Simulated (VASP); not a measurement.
Runs of VASP 6.6.1 on KHfO3. It takes space group Pm-3m (No. 221, cubic). Conventional cell: a = 4.063 Å, b = 4.063 Å, c = 4.063 Å, α = 90.00°, β = 90.00°, γ = 90.00°. Around K (site symmetry m-3m) lie 12 O at 2.87 Å. Around Hf (site symmetry m-3m) lie 6 O at 2.03 Å. O (site symmetry 4/mmm) is surrounded by 2 Hf at 2.03 Å. The cell comes from a database or a generator and needn't be the stable form of this composition.

```tsv
cell	gap on the mesh (eV)	pressure (GPa)
Pm-3m, 13.42 Å³/atom	none	5.3
Pm-3m, 14.97 Å³/atom	none	-10.0
Pm-3m, 13.81 Å³/atom	none	0.6
Pm-3m, 15.75 Å³/atom	none	(a)
```

Alike in all rows: task single point; level PBEsol+D3(BJ); potentials or basis VASP PAW PBE potentials, release 64 (K_sv, Hf_pv, O); no spin polarisation; k mesh 6 × 6 × 6; cutoff (eV) 520; smearing fermi-dirac 0.1 eV.

**Question.** Fill in the values left out.

**Answer.** (a) -14.9.

Caveats: the PAW data sets were made with another functional, which shifts forces and pressure a little; an odd number of electrons without spin polarisation forces a metal; a magnetic or distorted state may lie lower; pairwise dispersion overbinds metals, which lowers pressure and volume.

A k mesh can miss the band edges, and the runs leave out spin-orbit coupling on Hf.

A gap of «none» marks a metal or a gap under the smearing width.

Run times: 4 timed runs behind this (PBEsol+D3(BJ) single point; inputs of 5 atoms) took 13 to 26 s of wall time each, on one MPI rank of Intel Xeon 6975P-C (Granite Rapids). Launch command: `mpirun -np 1 vasp_std > vasp.out`. The hosts were shared, so the times are rough.
